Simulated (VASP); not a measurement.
# Gap, carriers and strain in Ca2Ge, part 3 of 9

Wanted: where the band edges of Ca2Ge lie, how heavy the carriers are and how strain moves the gap. The start is a computed cell from the Materials Project.

VASP 6.6.1, plane waves and PAW; the level of theory is named at each step.

Still holding for the runs below: LASPH is switched on together with spin-orbit coupling, so the change from the scalar run holds both.

So far, least gap on mesh and path (eV): step 3 (bands on a dense mesh, LDA) 0.545; step 5 (bands with spin-orbit coupling, LDA, spin-orbit coupling) 0.512.

### 6. Effective masses with spin-orbit coupling

Level of this step: LDA, spin-orbit coupling; plane waves and PAW (Ca_sv, Ge_d) (VASP).

The masses are taken again with the coupling, at the edges of the step before.

Input file INCAR:

```
SYSTEM = Ca2Ge
PREC = Accurate
ENCUT = 410
EDIFF = 1E-08
NELM = 100
ISMEAR = 0
SIGMA = 0.02
LREAL = .FALSE.
ALGO = Normal
GGA = CA
LNONCOLLINEAR = .TRUE.
MAGMOM = 0 0 0 0 0 0 0 0 0
NBANDS = 46
GGA_COMPAT = .FALSE.
LASPH = .TRUE.
LSORBIT = .TRUE.
LORBIT = 11
LWAVE = .FALSE.
LCHARG = .FALSE.
KPAR = 4
```

Input file POSCAR:

```
Ca2Ge
1.0
    0.0000000000      3.5937050000      3.5937050000
    3.5937050000      0.0000000000      3.5937050000
    3.5937050000      3.5937050000      0.0000000000
Ca Ge
2 1
Direct
    0.7500000000      0.7500000000      0.7500000000
    0.2500000000      0.2500000000      0.2500000000
    0.0000000000      0.0000000000      0.0000000000
```

Input file KPOINTS:

```
Automatic mesh
0
Gamma
8 8 8
0 0 0
```

Input file KPOINTS_OPT:

```
points round the band edges
26
Reciprocal
  0.5000000000   0.0000000000   0.5000000000 1
  0.5000000000   0.5000000000   0.0000000000 1
  0.5000000000  -0.0045756473   0.4954243527 1
  0.5000000000   0.0045756473   0.5045756473 1
  0.4954243527   0.0000000000   0.4954243527 1
  0.5045756473  -0.0000000000   0.5045756473 1
  0.4954243527  -0.0045756473   0.5000000000 1
  0.5045756473   0.0045756473   0.5000000000 1
  0.5000000000  -0.0171586774   0.4828413226 1
  0.5000000000   0.0171586774   0.5171586774 1
  0.4828413226   0.0000000000   0.4828413226 1
  0.5171586774  -0.0000000000   0.5171586774 1
  0.4828413226  -0.0171586774   0.5000000000 1
  0.5171586774   0.0171586774   0.5000000000 1
  0.5000000000   0.4954243527  -0.0045756473 1
  0.5000000000   0.5045756473   0.0045756473 1
  0.4954243527   0.5000000000  -0.0045756473 1
  0.5045756473   0.5000000000   0.0045756473 1
  0.4954243527   0.4954243527   0.0000000000 1
  0.5045756473   0.5045756473  -0.0000000000 1
  0.5000000000   0.4828413226  -0.0171586774 1
  0.5000000000   0.5171586774   0.0171586774 1
  0.4828413226   0.5000000000  -0.0171586774 1
  0.5171586774   0.5000000000   0.0171586774 1
  0.4828413226   0.4828413226   0.0000000000 1
  0.5171586774   0.5171586774  -0.0000000000 1
```

The projector-augmented-wave data sets are Ca_sv and Ge_d (LDA family, release 64).

Run with:

```console
mpirun -np 4 vasp_ncl
```

Output:

```text
[... set-up lines as in an earlier step ...]
 entering main loop
       N       E                     dE             d eps       ncg     rms          rms(c)
[... 12 cycles as in an earlier step ...]
DAV:  13    -0.115448143344E+02    0.22338E-06   -0.93296E-06  3658   0.232E-02    0.196E-03
DAV:  14    -0.115448145556E+02   -0.22117E-06   -0.14638E-06  4448   0.770E-03    0.127E-03
DAV:  15    -0.115448145792E+02   -0.23679E-07   -0.65128E-08  3602   0.202E-03    0.490E-04
DAV:  16    -0.115448145776E+02    0.16344E-08   -0.10793E-08  2584   0.100E-03
   1 F= -.11544815E+02 E0= -.11544815E+02  d E =-.169301E-14  mag=     0.0000    -0.0000    -0.0000
 Start KPOINTS_OPT (optional k-point list driver)
k-point batch [1-26\26]
       N       E                     dE             ncg
DAV:   1    -0.574508001982E+04   -0.27617E+05     2892
DAV:   2    -0.140795396995E+05   -0.83345E+04     2424
DAV:   3    -0.152798564330E+05   -0.12003E+04     2986
DAV:   4    -0.154236001053E+05   -0.14374E+03     3920
DAV:   5    -0.154307718661E+05   -0.71718E+01     3620
DAV:   6    -0.154312314649E+05   -0.45960E+00     4088
DAV:   7    -0.154312371812E+05   -0.57163E-02     3308
DAV:   8    -0.154312375650E+05   -0.38381E-03     4104
DAV:   9    -0.154312375806E+05   -0.15524E-04     3474
DAV:  10    -0.154312375817E+05   -0.11375E-05     3488
DAV:  11    -0.154312375818E+05   -0.85167E-07     2712
DAV:  12    -0.154312375818E+05   -0.53569E-08     2432
```

Elapsed: 3.2 min, on 4 MPI ranks of AMD EPYC 7R43, shared host; peak memory 1.7 GiB; 13 min of CPU time.

From OUTCAR (step 6):

```text
   NELECT =      34.0000    total number of electrons

 E-fermi :   2.1346

 k-point     1 :       0.0000    0.0000    0.0000
  band No.  band energies     occupation
    ...
     30       1.5280      1.00000
     31       1.6365      1.00000
     32       1.6365      1.00000
     33       1.6365      1.00000
     34       1.6365      1.00000
     35       3.1859      0.00000
     36       3.1859      0.00000
     37       3.8119      0.00000
     38       3.8119      0.00000
     39       3.8119      0.00000
    ...

  Total       -1.5196926     -1.5196926     -1.5196926     -0.0000000     -0.0000000      0.0000000
  in kB      -26.2306512    -26.2306512    -26.2306512     -0.0000000     -0.0000000      0.0000000
  external PRESSURE =     -26.2306512 kB  Pullay stress =       0.0000000 kB

 POSITION                                       TOTAL-FORCE (eV/Angst)
 -----------------------------------------------------------------------------------
      5.39056      5.39056      5.39056        -0.000000     -0.000000     -0.000000
      1.79685      1.79685      1.79685         0.000000      0.000000      0.000000
      0.00000      0.00000      0.00000        -0.000000      0.000000     -0.000000
 -----------------------------------------------------------------------------------
    total drift:                                0.000000      0.000000      0.000000

  FREE ENERGIE OF THE ION-ELECTRON SYSTEM (eV)
  ---------------------------------------------------
  free  energy   TOTEN  =       -11.5448145776 eV

  energy  without entropy=      -11.5448145776  energy(sigma->0) =      -11.54481458

 Spin-Orbit-Coupling matrix elements
 Ion:    1  E_soc:     -0.0063031
 Ion:    2  E_soc:     -0.0063031
 Ion:    3  E_soc:     -0.0198007

 magnetization (x)
# of ion       s       p       d       tot
------------------------------------------
    1       -0.000  -0.000   0.000  -0.000
    2        0.000  -0.000   0.000   0.000
    3        0.000   0.000   0.000   0.000
--------------------------------------------------
tot          0.000  -0.000   0.000  -0.000

 magnetization (y)
# of ion       s       p       d       tot
------------------------------------------
    1        0.000   0.000   0.000   0.000
    2        0.000   0.000   0.000   0.000
    3        0.000   0.000  -0.000  -0.000
--------------------------------------------------
tot          0.000   0.000  -0.000   0.000

 magnetization (z)
# of ion       s       p       d       tot
------------------------------------------
    1        0.000  -0.000   0.000  -0.000
    2        0.000  -0.000   0.000   0.000
    3       -0.000  -0.000  -0.000  -0.000
--------------------------------------------------
tot          0.000  -0.000  -0.000   0.000

[... 9 parts as in an earlier step ...]

[... 8 further parts left out ...]
```

This step gave:

```yaml
scf_cycles: 16
fermi_energy: 2.135 eV
pressure: -2.623 GPa
least_direct_gap_at_k: 0.5, 0.5, 0
```

The spin moment in the PAW sphere vanishes on all atoms.

On-site spin-orbit energy by atom:

| atom | on-site spin-orbit energy (eV) |
| --- | --- |
| Ca1 | -0.0063 |
| Ca2 | -0.0063 |
| Ge3 | -0.0198 |

Central differences; holes have negative curvature. Effective masses along the Cartesian axes:

```csv
edge,band from the gap,direction,step (Å⁻¹),mass (electron masses)
VBM,-1,x,0.008,-0.3478
VBM,-2,x,0.008,-0.3478
VBM,-1,y,0.008,-3.091
VBM,-2,y,0.008,-3.091
VBM,-1,z,0.008,-0.3478
VBM,-2,z,0.008,-0.3478
VBM,-1,x,0.03,-0.356
VBM,-2,x,0.03,-0.356
VBM,-1,y,0.03,-3.108
VBM,-2,y,0.03,-3.108
VBM,-1,z,0.03,-0.356
VBM,-2,z,0.03,-0.356
CBM,1,x,0.008,0.3679
CBM,2,x,0.008,0.3679
CBM,1,y,0.008,0.3679
CBM,2,y,0.008,0.3679
CBM,1,z,0.008,0.5209
CBM,2,z,0.008,0.5209
CBM,1,x,0.03,0.3731
CBM,2,x,0.03,0.3731
CBM,1,y,0.03,0.3731
CBM,2,y,0.03,0.3731
CBM,1,z,0.03,0.518
CBM,2,z,0.03,0.518
```

[end of part 3 of 9]

[Lines on the potential files, build, host, timing and source positions are cut from VASP's logs without a mark.]

[Logs are printed without paths, hosts, clocks, repeated set-up lines and the standing remarks that a program may print on its own settings, such as how far it seeks lower states.]

[Hosts, paths, dates, database ids (printed as entryN), source tags and the programs' standing remarks are cut or masked in the printed files.]

[In band tables of VASP the shares of atoms and orbitals are scaled to a sum of 1 inside the atoms' spheres.]
